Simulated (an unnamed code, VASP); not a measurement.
# Cross-check of Tc between VASP and the unnamed code

Aim: how closely do two programs agree when they are given the same cell, functional and k mesh?

Method: plane waves, with VASP 6.6.1 beside it; single point at PBE, in the unnamed code.

## (1) The structure

The structure is hexagonal, space group P6_3/mmc (No. 194). The conventional cell has a = 2.739 Å, b = 2.739 Å, c = 8.770 Å, α = 90.00°, β = 90.00°, γ = 120.00°. Tc has 12 Tc at 2.70 to 2.74 Å nearest. Tc has 12 Tc at 2.70 to 2.74 Å nearest.

As a file:

```
Tc
1.0
     2.73936    0.00000    0.00000
    -1.36968    2.37235    0.00000
     0.00000    0.00000    8.76968
Tc
4
Direct
  0.66667 0.33333 0.75000
  0.00000 0.00000 0.50000
  0.33333 0.66667 0.25000
  0.00000 0.00000 0.00000
```

## (2) VASP: single point, PBE

A single point gives forces, pressure and levels at one fixed geometry, so differences don't come from the geometry; what else differs is listed under the comparison.

Lines of VASP's logs that name or quote its potential files are left out.

Contents of INCAR:

```
SYSTEM = Tc
PREC = Accurate
ENCUT = 400
EDIFF = 1E-06
NELM = 100
ISMEAR = -1
SIGMA = 0.05
LREAL = .FALSE.
ALGO = Normal
GGA = PE
NBANDS = 32
LASPH = .TRUE.
LORBIT = 11
LWAVE = .FALSE.
LCHARG = .FALSE.
KPAR = 2
ISIF = 2
```

Contents of POSCAR:

```
Tc
1.0
    2.7393552909      0.0000000000      0.0000000000
   -1.3696776454      2.3723512719      0.0000000000
    0.0000000000      0.0000000000      8.7696844400
Tc
4
Direct
    0.6666666667      0.3333333333      0.7500000000
    0.0000000000      0.0000000000      0.5000000000
    0.3333333333      0.6666666667      0.2500000000
    0.0000000000      0.0000000000      0.0000000000
```

Contents of KPOINTS:

```
Automatic mesh
0
Gamma
11 11 3
0 0 0
```

PAW data sets: Tc_pv (PBE family, release 64).

Run with:

```sh
mpirun -np 2 vasp_std
```

Numbers of over 12 decimals in the logs are rounded to 6 here.

The program printed:

```text
[banner, memory and clock lines left out]
running    2 mpi-ranks, on    1 nodes
 distrk:  each k-point on    1 cores,    2 groups
 distr:  one band on    1 cores,    1 groups

 POSCAR found type information on POSCAR Tc
 POSCAR found :  1 types and       4 ions
 LDA part: xc-table for (Slater+PW92), standard interpolation
 POSCAR, INCAR and KPOINTS ok, starting setup
 FFT: planning ... GRIDC
 FFT: planning ... GRID_SOFT
 FFT: planning ... GRID
 WAVECAR not read
 entering main loop
       N       E                     dE             d eps       ncg     rms          rms(c)
DAV:   1     0.626038463243E+03    0.62604E+03   -0.27647E+04  2272   0.138E+03
DAV:   2    -0.219249606331E+02   -0.64796E+03   -0.63337E+03  2304   0.460E+02
DAV:   3    -0.439549368458E+02   -0.22030E+02   -0.21541E+02  2760   0.941E+01
DAV:   4    -0.443082292487E+02   -0.35329E+00   -0.35285E+00  2136   0.114E+01
DAV:   5    -0.443156897098E+02   -0.74605E-02   -0.74598E-02  2568   0.141E+00    0.337E+01
DAV:   6    -0.417402854077E+02    0.25754E+01   -0.62964E+00  2216   0.185E+01    0.106E+01
DAV:   7    -0.414235353711E+02    0.31675E+00   -0.13697E+00  2472   0.768E+00    0.130E+00
DAV:   8    -0.414229705784E+02    0.56479E-03   -0.14752E-01  2656   0.357E+00    0.128E+00
DAV:   9    -0.414013562523E+02    0.21614E-01   -0.91878E-02  2712   0.262E+00    0.176E-01
DAV:  10    -0.414015640426E+02   -0.20779E-03   -0.27910E-03  2416   0.436E-01    0.342E-02
DAV:  11    -0.414015653302E+02   -0.12875E-05   -0.10942E-04  2464   0.851E-02    0.139E-02
DAV:  12    -0.414015615563E+02    0.37739E-05   -0.64095E-06  2208   0.224E-02    0.545E-03
DAV:  13    -0.414015583786E+02    0.31777E-05   -0.10138E-06  1128   0.110E-02    0.107E-03
DAV:  14    -0.414015577446E+02    0.63397E-06   -0.26272E-07  1064   0.423E-03
   1 F= -.41401558E+02 E0= -.41388674E+02  d E =-.257680E-01
```

From OUTCAR (step 2):

```text
ion  position               nearest neighbor table
   1  0.667  0.333  0.750-   2 2.70   4 2.70   2 2.70   4 2.70   2 2.70   4 2.70
   2  0.000  0.000  0.500-   1 2.70   3 2.70   3 2.70   1 2.70   1 2.70   3 2.70
   3  0.333  0.667  0.250-   2 2.70   4 2.70   2 2.70   4 2.70   2 2.70   4 2.70
   4  0.000  0.000  0.000-   1 2.70   3 2.70   3 2.70   1 2.70   1 2.70   3 2.70

  LATTYP: Found a hexagonal cell.
 ALAT       =     2.7393552909
 C/A-ratio  =     3.2013680259

 Subroutine GETGRP returns: Found 24 space group operations
 (whereof 12 operations were pure point group operations)

The static configuration has the point symmetry D_3d.
 The point group associated with its full space group is D_6h.

 Found     32 irreducible k-points:

   k-points           NKPTS =     32   k-points in BZ     NKDIM =     32   number of bands    NBANDS=     32

   dimension x,y,z NGX =    18 NGY =   18 NGZ =   60
   dimension x,y,z NGXF=    36 NGYF=   36 NGZF=  120

   ENCUT  =  400.0 eV  29.40 Ry    5.42 a.u.   4.47  4.47 14.30*2*pi/ulx,y,z

   NELECT =      52.0000    total number of electrons

 k-points in reciprocal lattice and weights: Automatic mesh
   0.00000000  0.00000000  0.00000000       0.003
   0.09090909  0.00000000  0.00000000       0.017
   0.18181818  0.00000000  0.00000000       0.017
   0.27272727  0.00000000  0.00000000       0.017
   0.36363636 -0.00000000  0.00000000       0.017
   0.45454545  0.00000000  0.00000000       0.017
   0.09090909  0.09090909  0.00000000       0.017
   0.18181818  0.09090909  0.00000000       0.033
   0.27272727  0.09090909  0.00000000       0.033
[...]
0.27272727  0.27272727  0.33333333       0.033
   0.36363636  0.27272727  0.33333333       0.033

 average (electrostatic) potential at core
       1 -66.9998       2 -66.9425       3 -66.9998       4 -66.9425

 E-fermi :  12.7838

 k-point     1 :       0.0000    0.0000    0.0000
  band No.  band energies     occupation
    ...
     23      11.2742      2.00000
     24      11.5234      2.00000
     25      11.5234      2.00000
     26      11.6353      2.00000
     27      11.6353      2.00000
     28      13.0587      0.00816
     29      13.0587      0.00816
     30      13.7746      0.00000
     31      13.7746      0.00000
     32      14.4260      0.00000

 k-point     2 :       0.0909    0.0000    0.0000
  band No.  band energies     occupation
    ...
     25      11.7798      2.00000
     26      11.8298      2.00000
     27      11.8695      2.00000
     28      12.5350      1.98629
     29      12.7632      1.20359
     30      13.3614      0.00002
     31      13.9264      0.00000
     32      14.2658      0.00000

 k-point     3 :       0.1818    0.0000    0.0000
  band No.  band energies     occupation
    ...
     26      12.3669      1.99952
     27      12.3967      1.99913
     28      12.4968      1.99359
     29      12.5539      1.98006
     30      12.5570      1.97882
     31      14.0912      0.00000
     32      14.5382      0.00000

  Total        0.6625460      0.6625460      1.3284583      0.0000000      0.0000000      0.0000000
  in kB       18.6258150     18.6258150     37.3462648      0.0000000      0.0000000      0.0000000
  external PRESSURE =      24.8659650 kB  Pullay stress =       0.0000000 kB

  energy-cutoff  :      400.00
  volume of cell :       56.99
      direct lattice vectors                 reciprocal lattice vectors
     2.739355291  0.000000000  0.000000000     0.365049398  0.210761368  0.000000000
    -1.369677645  2.372351272  0.000000000     0.000000000  0.421522736  0.000000000
     0.000000000  0.000000000  8.769684440     0.000000000  0.000000000  0.114029188

 POSITION                                       TOTAL-FORCE (eV/Angst)
 -----------------------------------------------------------------------------------
      1.36968      0.79078      6.57726         0.000000     -0.000000      0.000000
      0.00000      0.00000      4.38484        -0.000000      0.000000      0.000000
     -0.00000      1.58157      2.19242        -0.000000      0.000000     -0.000000
      0.00000      0.00000      0.00000        -0.000000      0.000000      0.000000
 -----------------------------------------------------------------------------------
    total drift:                                0.000000     -0.000000      0.000000

  FREE ENERGIE OF THE ION-ELECTRON SYSTEM (eV)
  ---------------------------------------------------
  free  energy   TOTEN  =       -41.4015577446 eV

  energy  without entropy=      -41.3757897628  energy(sigma->0) =      -41.38867375

 total charge
# of ion       s       p       d       tot
------------------------------------------
    1        0.483   6.500   5.107  12.089
    2        0.480   6.499   5.136  12.115
    3        0.483   6.500   5.107  12.089
    4        0.480   6.499   5.136  12.115
--------------------------------------------------
tot          1.926  25.997  20.485  48.408

[... 3 further parts left out ...]
```

At this level the cell is under a pressure of 2.5 GPa, so at these settings it is away from equilibrium.

## (3) the unnamed code: single point, PBE

The unnamed code runs on its default PAW (the set named soft_2) files.

The same cell, functional, mesh and smearing now go to the unnamed code, which takes its cutoff from its data sets.

Contents of input.yaml:

```yaml
crystal:
  lattice:
    - [2.7393552909, 0.0, 0.0]
    - [-1.3696776454, 2.3723512719, 0.0]
    - [0.0, 0.0, 8.76968444]
  atoms:
    - { symbol: Tc, position: [0.6666666667, 0.3333333333, 0.75] }
    - { symbol: Tc, position: [0.0, 0.0, 0.5] }
    - { symbol: Tc, position: [0.3333333333, 0.6666666667, 0.25] }
    - { symbol: Tc, position: [0.0, 0.0, 0.0] }
hamiltonian:
  xc: pbe
  pseudopotentials: { kind: paw }
kpoints:
  mp_grid: { grid: [11, 11, 3] }
scf:
  occupations: { method: fermi_dirac, width: 0.05 }
  n_extra_bands: 5
output:
  forces: true
  stress: true
  eigenvalues: true
```

Run with:

```sh
dft run input.yaml --threads 2 --pin off --max-ram 4608MiB --backend cpu --events-out ev --progress --plain --runs-dir out
```

The program printed:

```text
scf.n_extra_bands = 5 over 30 filled bands (N_el = 60.0): the run solves 35 bands
Engine: dft, aarch64-unknown-linux-gnu
Pseudopotentials: kind: paw
Pseudopotential: Tc, paw, valence charge 15, recommended cutoff 500 eV (normal), Tc.paw
Functional definition: PBE
  parameter kappa = 0.804
  parameter beta = 0.066725
  exchange = pbe_x(kappa = kappa, mu = beta*pi^2/3)
  correlation = pbe_c(beta = beta)
Crystal: 4 atoms, lattice volume = 56.992 Å³
Basis set: ecut = 500 eV, 1399 PW (Γ), exchange–correlation on 40×40×128 points (8 copies of the dense FFT grid, shifted against one another)
Bands: 35, of which v1, the nominal top of the filled ones, is band 30 counted from 1 (29 counted from 0)
Symmetry: 24 space group operations
Space group: P63/mmc (ITA 194), of the structure as read, at distance tolerance 3.8e-5 Å
k-points: 32 of 363
Non-local potential: Tc, projectors of the file, l = 0: 3, l = 1: 3, l = 2: 2, l = 3: 2
PAW form: soft (Blöchl's): semilocal exchange-correlation on the pseudo side does not see the compensation charge
PAW one-centre angular grid: Tc, 590 points (default); XC on 64 Gauss nodes
Initial density: superposition of atomic densities (chi_scale 0.1, normalization cell)
Initial wavefunctions: pseudopotential atomic-orbital guess
Functional: x = pbe(κ = 0.804, μ = 0.219515), c = pbe(β = 0.066725)
SCF iter   1: F=—  HF=-21592.790035 eV  |F-HF|=—  |Δ(HF+E_count)|=         —  Δρ=5.70e-2  dr2=1.74e0  ethr=3.10e-3  ⟨swp⟩=4.8  Hψ=3681  notcnv=0
preconditioner: auto → Kerker (q_TF=auto, 2.752 Å⁻¹)  [metal: Δε(μ)=0.100 eV  Ē_g=4.504 eV  σ=0.050 eV  W_gap=0.44  n_scr=24 (ndim 8)  ℏωp=26.0 eV  f_vac=0.000  D(μ)=2.16/eV (n_scr^D=6)]
SCF iter   2: F=—  HF=-21592.297174 eV  |F-HF|=—  |Δ(HF+E_count)|=   4.93e-1  Δρ=2.75e-2  dr2=3.86e-1  ethr=2.90e-3  ⟨swp⟩=2.9  Hψ=2128  notcnv=0  defer=3
SCF iter   3: F=—  HF=-21592.175831 eV  |F-HF|=—  |Δ(HF+E_count)|=   1.21e-1  Δρ=4.57e-3  dr2=5.42e-3  ethr=6.44e-4  ⟨swp⟩=3.0  Hψ=2230  notcnv=0  defer=3
SCF iter   4: F=—  HF=-21592.175740 eV  |F-HF|=—  |Δ(HF+E_count)|=   9.08e-5  Δρ=5.45e-4  dr2=1.29e-4  ethr=9.04e-6  ⟨swp⟩=1.0  Hψ=1181  notcnv=0  defer=3
SCF iter   5: F=—  HF=-21592.175728 eV  |F-HF|=—  |Δ(HF+E_count)|=   1.21e-5  Δρ=1.15e-4  dr2=6.91e-6  ethr=2.16e-7  ⟨swp⟩=2.2  Hψ=1696  notcnv=0  defer=3
SCF iter   6: F=—  HF=-21592.175732 eV  |F-HF|=—  |Δ(HF+E_count)|=   3.34e-6  Δρ=2.29e-5  dr2=3.19e-7  ethr=1.15e-8  ⟨swp⟩=2.0  Hψ=1567  notcnv=0  defer=3
SCF iter   7: F=-21592.175732 eV  HF=-21592.175732 eV  |F-HF|=1.97e-8  |Δ(HF+E_count)|=   4.51e-8  Δρ=6.33e-6  dr2=2.92e-8  ethr=1.67e-10  ⟨swp⟩=4.6  Hψ=3728  notcnv=0
SCF 1 converged in 7 iterations: F = -21592.175732 eV  dr2 = 2.92e-8
  greatest PAW one-centre occupation: 0.990 electrons in one spin orbital (limit 2), on the Tc atom at site 2 (counted from 0), in its partial waves of l = 0
SCF converged after 7 iterations
Free energy (F): -21592.175732 eV
Harris-Foulkes:  -21592.175732 eV  (|F-HF|=1.97e-8)
Internal energy: -21592.149945 eV  (E = F + TS)
E sigma→0 (E₀):  -21592.162838 eV
Entropy (-TS):   -0.025787 eV (-6.447 meV/atom)
Fermi energy:    22.536347 eV
--- Per-component energies (eV) ---
  E_band       = -187.813304
  E_kinetic    = 2495.839826
  E_local      = -4716.337604  (includes V_loc(G=0)·N_el)
  E_nonlocal   = 1144.434537
  E_hartree    = 1275.363903
  E_xc         = -958.882246
  E_vxc        = -1181.067249  (∫ρ·V_xc dr)
  E_paw        = -13113.123432  (= ΣΔE_a)
  E_vpaw       = -481.406728  (= ΣTr[D̂ρ^β])
  E_aug_tail   = -0.000118  (compensation charges beyond the density's cutoff)
  E_ewald      = -7719.444811
  E_smearing   = -0.025787  (= −TS)
  E_closure    = 0.000000  (closes the sum)
  Σ components = -21592.175732   (vs F -21592.175732, Δ=0.00e0)
--- Forces (eV/Å), atoms counted from 1 ---
  atom   1  Tc    -0.00000000    -0.00000000     0.00000000
  atom   2  Tc    -0.00000000    -0.00000000     0.00000000
  atom   3  Tc     0.00000000     0.00000000    -0.00000000
  atom   4  Tc    -0.00000000     0.00000000    -0.00000000
  max |Σ_I F_I| component: 2.31e-18 eV/Å
--- Stress (GPa, compression-positive) ---
        3.662551       0.000000       0.000000
        0.000000       3.662551      -0.000000
        0.000000      -0.000000       5.589418
  P = ⅓ Tr σ = 4.3048 GPa (43.048 kbar)
--- Band table (eV; the first three rows and the last of 32) ---
  k-point 0: bands = [... 26 lower, 21.0240, 21.2721, 21.2721, 21.3863, 21.3863, 22.8113, 22.8113, 23.5285, ... 1 higher]
  k-point 1: bands = [... 26 lower, 21.1029, 21.1029, 21.1896, 21.1896, 21.7021, 23.0625, 23.0625, 23.3354, ... 1 higher]
  k-point 2: bands = [... 26 lower, 20.8790, 21.4477, 21.5288, 21.5810, 21.6209, 22.2873, 22.5155, 23.1156, ... 1 higher]
  k-point 31: bands = [... 26 lower, 20.7297, 21.0713, 22.2886, 22.4521, 23.3943, 23.6463, 24.8456, 25.0737, ... 1 higher]
```

Elapsed: 2.1 s, on 2 threads of Arm Neoverse V1, shared host; peak memory 0.35 GiB; 4 s of CPU time.

In the SCF lines HF is the Harris–Foulkes energy and dr2 the Hartree energy of the density residual, in eV; the loop may stop once dr2 is under the threshold and the program's other checks hold. Hψ counts applications of the Hamiltonian.

The run ends at a pressure of 4.30 GPa.

## (4) Differences

Known differences besides the PAW data sets themselves: the data sets hold 60 valence electrons in the unnamed code (default PAW (the set named soft_2) files) and 52 in VASP; the cutoff is 500 eV in the unnamed code and 400 eV in VASP. Total energies have different zeros and are not compared.

The two programs side by side:

```
      quantity  unnamed  VASP  difference
pressure (GPa)    4.30  2.49       +1.82
```

## (5) Further runs

The difference is large enough to ask for its cause, so further runs change the set-up of one program at a time, as the table lists.

```
                                        run  difference in pressure (GPa)
                                   as above                           1.8
         unnamed's all-electron LAPW method                           1.8
   unnamed's larger PAW set (cutoff 600 eV)                           1.8
norm-conserving potentials (cutoff 1143 eV)                           1.8
```

Wall times of the further runs, in the table's order: the unnamed code 28 s, the unnamed code 2.6 s and the unnamed code 7 s, on 2 threads of Arm Neoverse V1, shared host.

## (6) Results

```json
{
 "difference in pressure (single point, PBE)": "1.8 GPa"
}
```

In words: The difference in pressure is 1.8 GPa (single point, PBE), beyond the 1 GPa picked in this series as the mark of a large difference. For single point, PBE: no further run halves the difference in pressure; only the unnamed code's side was varied, and the unnamed code's runs with other potentials lie closer to each other than to VASP, which for this quantity points to VASP's side; this was not tested here. The all-electron run, which needs no data set, lies 1.8 GPa from VASP and 0.029 GPa from the unnamed code's PAW result, so it sides with the unnamed code. How closely two codes agree says nothing of how well the functional describes the real material.

[Lines on the potential files, build, host, timing and source positions are cut from VASP's logs without a mark.]

[Logs are printed without paths, hosts, clocks, repeated set-up lines and the standing remarks that a program may print on its own settings, such as how far it seeks lower states.]

[Hosts, paths, dates, database ids (printed as entryN), source tags and the programs' standing remarks are cut or masked in the printed files.]
